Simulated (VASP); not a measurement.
Write the native input for VASP 6.6.1 that does the following.

- Task: single point
- Functional: LDA
- Potentials or basis: VASP PAW LDA potentials, release 64 (Sr_sv, Cu, C, N, O)
- Cutoff: 520 eV
- k mesh: 4 × 4 × 2, shifted
- Occupations: fermi-dirac, width 0.1 eV
- Spin: no spin polarisation
- Dipole correction: no
- Further INCAR settings: ALGO = Normal; EDIFF = 1e-06; NBANDS = 38

The structure of Sr2CuCN2O2 lies in POSCAR:

```
Sr2CuCN2O2
1.0
    3.8198000000     -0.0189000000     -0.0246000000
   -0.0189000000      3.8301000000      0.0479000000
   -0.0524000000      0.1021000000      8.0454000000
Sr Cu C N O
2 1 1 2 2
Direct
    0.4830000000      0.4983000000      0.7134000000
    0.4665000000      0.4969000000      0.2938000000
    0.0164000000      0.0115000000      0.4932000000
    0.0124000000      0.0032000000      0.0095000000
    0.9967000000      0.0073000000      0.8556000000
    0.9837000000      0.9915000000      0.1512000000
    0.0049000000      0.4956000000      0.4943000000
    0.4880000000      0.9944000000      0.5084000000
```

The cell comes from a database or a generator and needn't be the stable form of this composition.

These files were run (other wordings do the same):

INCAR

```
PREC = Accurate ; ENCUT = 520
EDIFF = 1E-6 ; ISMEAR = -1
SIGMA = 0.1 ; LREAL = F
LASPH = T ; NELM = 100
ALGO = Normal ; ISIF = 2
LWAVE = F ; LCHARG = F
GGA = CA ; NBANDS = 38
```

KPOINTS

```
Automatic mesh
0
Gamma
  4 4 2
  0.5 0.5 0.5
```

Potentials or basis: VASP PAW LDA potentials, release 64 (Sr_sv, Cu, C, N, O).

Run with:

```sh
$ cat potpaw_LDA.64/Sr_sv/POTCAR potpaw_LDA.64/Cu/POTCAR potpaw_LDA.64/C/POTCAR potpaw_LDA.64/N/POTCAR potpaw_LDA.64/O/POTCAR > POTCAR
$ mpirun -np 1 vasp_std > vasp.out
```

It gave:

The pressure is 1.3 GPa. The largest force is 9.347 eV/Å and the band gap on the k mesh is none (metal or under the smearing width).

Caveat: the k mesh is coarse (spacing up to 0.41 Å⁻¹), so the values aren't converged; the standard files for N, O and F lose accuracy on very short bonds; an odd number of electrons without spin polarisation forces a metal; a magnetic or distorted state may lie lower; the run has no spin polarisation; semilocal functionals often make such compounds metallic where correlation or magnetic order opens a gap, which also shifts bond lengths.

Wall time 75 s on 1 thread of Intel(R) Xeon(R) Platinum 8559C (Emerald Rapids) (shared host), peak memory 0.22 GiB.
